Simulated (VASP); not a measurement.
# Ba2Cd (I4/mmm) in VASP: electric field gradients with PBEsol

Aim: the electric field gradients of Ba2Cd with PBEsol.

Everything below comes from runs of VASP 6.6.1. Logs are shortened: lines on timing, memory, paths and dates and some standing lists are left out, and cuts for length are marked.

### 1 The cell of the first run

Symmetry: I4/mmm, No. 139, tetragonal system. Conventional cell: a = 4.272 Å, b = 4.272 Å, c = 15.200 Å, α = 90.00°, β = 90.00°, γ = 90.00°. Within 4.8 Å of Ba (site symmetry 4mm) lie 4 Cd at 3.61 Å and 9 Ba at 3.95 to 4.74 Å. Cd (site symmetry 4/mmm) has 8 Ba at 3.61 Å and 4 Cd at 4.27 Å within 4.7 Å.

### 2 Electric field gradients, PBEsol

Input file INCAR:

```
SYSTEM = Ba2Cd
PREC = Accurate
ENCUT = 400
EDIFF = 1E-8
ISMEAR = -1
SIGMA = 0.05
LREAL = .FALSE.
LASPH = .TRUE.
NELM = 120
ALGO = Normal
ISIF = 2
LWAVE = .FALSE.
LCHARG = .FALSE.
GGA = PS
LEFG = .TRUE.
NBANDS = 23
GGA_COMPAT = .FALSE.
```

Input file KPOINTS:

```
regular mesh
0
G
  14 14 14
  0 0 0
```

Input file POSCAR:

```
Ba2Cd
1.0
   -2.1360000000      2.1360000000      7.6000000000
    2.1360000000     -2.1360000000      7.6000000000
    2.1360000000      2.1360000000     -7.6000000000
Ba Cd
2 1
Direct
    0.3700000000      0.3700000000      0.0000000000
    0.6300000000      0.6300000000      0.0000000000
    0.0000000000      0.0000000000      0.0000000000
```

Potentials or basis: VASP PAW PBE potentials, release 64 (Ba_sv, Cd).

On the command line:

```
> cat potpaw_PBE.64/Ba_sv/POTCAR potpaw_PBE.64/Cd/POTCAR > POTCAR
> mpirun -np 1 vasp_std > vasp.out
```

OUTCAR:

```text
SYSTEM = Ba2Cd
   PREC = Accurate
   ENCUT = 400
   EDIFF = 1E-8
   ISMEAR = -1
   LREAL = .FALSE.
   LASPH = .TRUE.
   NELM = 120
   ISIF = 2
   GGA = PS

 ion  position               nearest neighbor table
   1  0.370  0.370  0.000-   3 3.61   3 3.61   3 3.61   3 3.61   2 3.95   2 4.74   2 4.74   2 4.74
                             2 4.74
   2  0.630  0.630  0.000-   3 3.61   3 3.61   3 3.61   3 3.61   1 3.95   1 4.74   1 4.74   1 4.74
                             1 4.74
   3  0.000  0.000  0.000-   2 3.61   1 3.61   2 3.61   1 3.61   2 3.61   1 3.61   1 3.61   2 3.61

  LATTYP: Found a body centered tetragonal cell.
 ALAT       =     4.2720000000
 C/A-ratio  =     3.5580524345

  Lattice vectors:

 A1 = (  -2.1360000000,   2.1360000000,   7.6000000000)
 A2 = (   2.1360000000,  -2.1360000000,   7.6000000000)
 A3 = (   2.1360000000,   2.1360000000,  -7.6000000000)

Analysis of symmetry for initial positions (statically):
=====================================================================
 Subroutine PRICEL returns:
 Original cell was already a primitive cell.

 Routine SETGRP: Setting up the symmetry group for a
 body centered tetragonal supercell.

 Subroutine GETGRP returns: Found 16 space group operations
 (whereof 16 operations were pure point group operations)
 out of a pool of 16 trial point group operations.

The static configuration has the point symmetry D_4h.

Analysis of symmetry for dynamics (positions and initial velocities):
=====================================================================
 Subroutine PRICEL returns:
 Original cell was already a primitive cell.

 Routine SETGRP: Setting up the symmetry group for a
 body centered tetragonal supercell.

 Subroutine GETGRP returns: Found 16 space group operations
 (whereof 16 operations were pure point group operations)
 out of a pool of 16 trial point group operations.

The dynamic configuration has the point symmetry D_4h.

 Subroutine INISYM returns: Found 16 space group operations
 (whereof 16 operations are pure point group operations),
 and found     1 'primitive' translations

----------------------------------------------------------------------------------------

                                     Primitive cell

  volume of cell :     138.6999

  direct lattice vectors                    reciprocal lattice vectors
    -2.136000000  2.136000000  7.600000000     0.000000000  0.234082397  0.065789474
     2.136000000 -2.136000000  7.600000000     0.234082397  0.000000000  0.065789474
     2.136000000  2.136000000 -7.600000000     0.234082397  0.234082397  0.000000000

  length of vectors
     8.178324523  8.178324523  8.178324523     0.243151853  0.243151853  0.331042501

  position of ions in fractional coordinates (direct lattice)
     0.370000000  0.370000000  0.000000000
     0.630000000  0.630000000  0.000000000
     0.000000000  0.000000000  0.000000000

  ion indices of the primitive-cell ions
   primitive index   ion index
                 1           1
                 2           2
                 3           3

----------------------------------------------------------------------------------------

 KPOINTS: regular mesh

Automatic generation of k-mesh.
 Grid dimensions read from file:
 generate k-points for:   14   14   14

 Generating k-lattice:

  Cartesian coordinates                     Fractional coordinates (reciprocal lattice)
     0.000000000  0.016720171  0.004699248     0.071428571  0.000000000  0.000000000
     0.016720171  0.000000000  0.004699248     0.000000000  0.071428571  0.000000000
     0.016720171  0.016720171  0.000000000     0.000000000  0.000000000  0.071428571

  Length of vectors
     0.017367989  0.017367989  0.023645893

  Shift w.r.t. Gamma in fractional coordinates (k-lattice)
     0.000000000  0.000000000  0.000000000

 Subroutine IBZKPT returns following result:
 ===========================================

 Found    244 irreducible k-points:

 Following reciprocal coordinates:
            Coordinates               Weight
  0.000000  0.000000  0.000000      1.000000
  0.071429  0.000000  0.000000      8.000000
  0.142857  0.000000 -0.000000      8.000000
  0.214286  0.000000 -0.000000      8.000000
  0.285714  0.000000 -0.000000      8.000000
  0.357143  0.000000 -0.000000      8.000000
[... 16 lines left out ...]
  0.214286  0.142857  0.000000     16.000000
  0.285714  0.142857 -0.000000     16.000000
 [... further k-points ...]
   k-points           NKPTS =    244   k-points in BZ     NKDIM =    244   number of bands    NBANDS=     23
   number of dos      NEDOS =    301   number of ions     NIONS =      3
   total plane-waves  NPLWV = 157464
   dimension x,y,z NGX =    54 NGY =   54 NGZ =   54
   dimension x,y,z NGXF=   108 NGYF=  108 NGZF=  108
   ions per type =               2   1
   NGX,Y,Z   is equivalent  to a cutoff of  10.98, 10.98, 10.98 a.u.
   NGXF,Y,Z  is equivalent  to a cutoff of  21.95, 21.95, 21.95 a.u.
 SYSTEM =  Ba2Cd
   PREC   = accura    normal or accurate (medium, high low for compatibility)
   ISTART =      0    job   : 0-new  1-cont  2-samecut
   ICHARG =      2    charge: 1-file 2-atom 10-const
   ISPIN  =      1    spin polarized calculation?
   LNONCOLLINEAR =      F non collinear calculations
   LSORBIT =      F    spin-orbit coupling
   LASPH  =      T    aspherical Exc in radial PAW
   ENCUT  =  400.0 eV  29.40 Ry    5.42 a.u.  13.34 13.34 13.34*2*pi/ulx,y,z
   NELM   =    120;   NELMIN=  2; NELMDL= -5     # of ELM steps
   EDIFF  = 0.1E-07   stopping-criterion for ELM
   LREAL  =      F    real-space projection
   EDIFFG = 0.1E-06   stopping-criterion for IOM
   NSW    =      0    number of steps for IOM
   IBRION =     -1    ionic relax: 0-MD 1-quasi-New 2-CG
   NFREE  =      0    steps in history (QN), initial steepest desc. (CG)
   ISIF   =      2    stress and relaxation
   ISYM   =      2    0-nonsym 1-usesym 2-fastsym
   POTIM  = 0.5000    time-step for ionic-motion
   TEBEG  =    0.0;   TEEND  =   0.0 temperature during run
   PSTRESS=    0.0 pullay stress
   NELECT =      32.0000    total number of electrons
   NUPDOWN=      -1.0000    fix difference up-down
   EMIN   =  10.00;   EMAX   =-10.00  energy-range for DOS
   EFERMI =   0.00;   METHOD = LEGACY
   ISMEAR =    -1;   SIGMA  =   0.05  broadening in eV -4-tet -1-fermi 0-gaus
   EFERMI_NEDOS =   21; number of points for ismear=-14 and -15
   IALGO  =     38    algorithm
   IMIX   =      4    mixing-type and parameters
     AMIX     =   0.40;   BMIX     =  1.00
     AMIX_MAG =   1.60;   BMIX_MAG =  1.00
  volume/ion in A,a.u.               =      46.23       312.00
  Fermi-wavevector in a.u.,A,eV,Ry     =   1.004075  1.897427 13.716938  1.008166
  Thomas-Fermi vector in A             =   2.136668
   LORBIT       =      0    0 simple, 1 ext, 2 COOP (PROOUT), +10 PAW based schemes
   GGA     = PS    functional components
   LHFCALC =     F    Hartree Fock is set to
   AEXX    =    0.0000 exact exchange contribution
   IVDW    =     0    specifies the selected vdW correction
   LEPSILON=     F    determine dielectric tensor
   LRPA    =     F    only Hartree local field effects (RPA)
 non-spin polarized calculation
  energy-cutoff  :      400.00
  volume of cell :      138.70
 maximum number of plane-waves:      2540
 NGX is ok and might be reduce to    54
   NGX = 27   NGY = 27   NGZ = 27

 number of electron      32.0000005 magnetization

 Free energy of the ion-electron system (eV)
  ---------------------------------------------------
  ext. energy  EPLUGINS =         0.00000000
  ---------------------------------------------------
  free energy    TOTEN  =        -6.15638391 eV

  energy without entropy =       -6.12912917  energy(sigma->0) =       -6.14275654

 E-fermi :   1.7864     XC(G=0):  -8.2747

 val. band max:        1.7848218804   @ k =   0.1429   0.1429   0.0714
 cond. band min:       1.7873105642   @ k =  -0.4286   0.4286   0.2143
 fundamental gap:      0.0024886838
 Fermi energy:         1.7864350386

 k-point     1 :       0.0000    0.0000    0.0000
  band No.  band energies     occupation
      1     -26.8395      2.00000
      2     -26.7960      2.00000
      3     -12.3438      2.00000
      4     -11.8256      2.00000
      5     -11.8256      2.00000
      6     -11.8248      2.00000
[... 15 lines left out ...]
     22       4.9915      0.00000
     23       4.9915      0.00000
[... 575 lines left out ...]
      1     -26.8147      2.00000
      2     -26.7822      2.00000
      3     -12.2394      2.00000
      4     -12.0971      2.00000
      5     -12.0276      2.00000
      6     -11.9023      2.00000
[... 15 lines left out ...]
     22       4.4147      0.00000
     23       4.8290      0.00000

 [... further k-points ...]
[... 5 lines left out ...]
  --------------------------------------------------------------------------------------
  -------------------------------------------------------------------------------------
  Total       -0.7165683     -0.7165683     -0.6412617      0.0000000      0.0000000      0.0000000
  in kB       -8.2773650     -8.2773650     -7.4074679      0.0000000      0.0000000      0.0000000
  external PRESSURE =      -7.9873993 kB  Pullay stress =       0.0000000 kB

 VOLUME and BASIS-vectors are now :
 -----------------------------------------------------------------------------
  energy-cutoff  :      400.00
  volume of cell :      138.70
      direct lattice vectors                 reciprocal lattice vectors
    -2.136000000  2.136000000  7.600000000     0.000000000  0.234082397  0.065789474
     2.136000000 -2.136000000  7.600000000     0.234082397  0.000000000  0.065789474
     2.136000000  2.136000000 -7.600000000     0.234082397  0.234082397  0.000000000

 POSITION                                       TOTAL-FORCE (eV/Angst)
 -----------------------------------------------------------------------------------
      0.00000      0.00000      5.62400        -0.000000     -0.000000     -0.026331
      0.00000      0.00000      9.57600        -0.000000     -0.000000      0.026331
      0.00000      0.00000      0.00000         0.000000      0.000000     -0.000000
 -----------------------------------------------------------------------------------
    total drift:                                0.000000      0.000000      0.000000

  FREE ENERGIE OF THE ION-ELECTRON SYSTEM (eV)
  ---------------------------------------------------
  free  energy   TOTEN  =        -6.1563839141 eV

  energy  without entropy=       -6.1291291722  energy(sigma->0) =       -6.14275654

 Electric field gradients (V/A^2)
---------------------------------------------------------------------
 ion       V_xx      V_yy      V_zz      V_xy      V_xz      V_yz
---------------------------------------------------------------------
   1      -6.842    -6.842    13.683     0.000    -0.000    -0.000
   2      -6.842    -6.842    13.683     0.000    -0.000    -0.000
   3      -8.231    -8.231    16.462    -0.000     0.001     0.001
---------------------------------------------------------------------

 Electric field gradients after diagonalization (V/A^2)
 (convention: |V_zz| > |V_xx| > |V_yy|)
----------------------------------------------------------------------
 ion       V_xx      V_yy      V_zz     asymmetry (V_yy - V_xx)/ V_zz
----------------------------------------------------------------------
   1      -6.842    -6.842    13.683       0.000
   2      -6.842    -6.842    13.683       0.000
   3      -8.231    -8.231    16.462       0.000
----------------------------------------------------------------------

           NMR quadrupolar parameters

 Cq : quadrupolar parameter    Cq=e*Q*V_zz/h
 eta: asymmetry parameters     (V_yy - V_xx)/ V_zz
 Q  : nuclear electric quadrupole moment in mb (millibarn)
----------------------------------------------------------------------
 ion       Cq(MHz)       eta       Q (mb)
----------------------------------------------------------------------
   1       0.033       0.000       1.000
   2       0.033       0.000       1.000
   3       0.040       0.000       1.000
----------------------------------------------------------------------
```

Wall time 12 min (1 thread of AMD EPYC 9R45 (Zen 5), shared host); peak memory 0.74 GiB.

What came out:

| Property | Result |
| --- | --- |
| Free energy | -6.1564 eV |
| Pressure | -0.8 GPa |
| Largest force | 0.026 eV/Å |
| Band gap on the k mesh | zero (bands 16 and 17 overlap by 1.16 eV) |
| Largest electric field gradient by atom | Ba +13.7; Cd +16.5 V/Å² |

Forces in eV/Å, atoms in the order of the input:
```
Ba   0.000  0.000 -0.026
Ba   0.000  0.000  0.026
Cd   0.000  0.000  0.000
```

Electric field gradients, principal values (V/Å²):
| atom | least | middle | greatest (by size) |
| --- | --- | --- | --- |
| 1 Ba | -6.842 | -6.842 | 13.683 |
| 2 Ba | -6.842 | -6.842 | 13.683 |
| 3 Cd | -8.231 | -8.231 | 16.462 |

Caveat: without QUAD_EFG the Cq values of the log hold for a quadrupole moment of 1 mb, not for the nuclei; the PAW data sets were made with another functional, which shifts forces and pressure a little; spin-orbit coupling is left out, which moves the levels of the heavy elements.
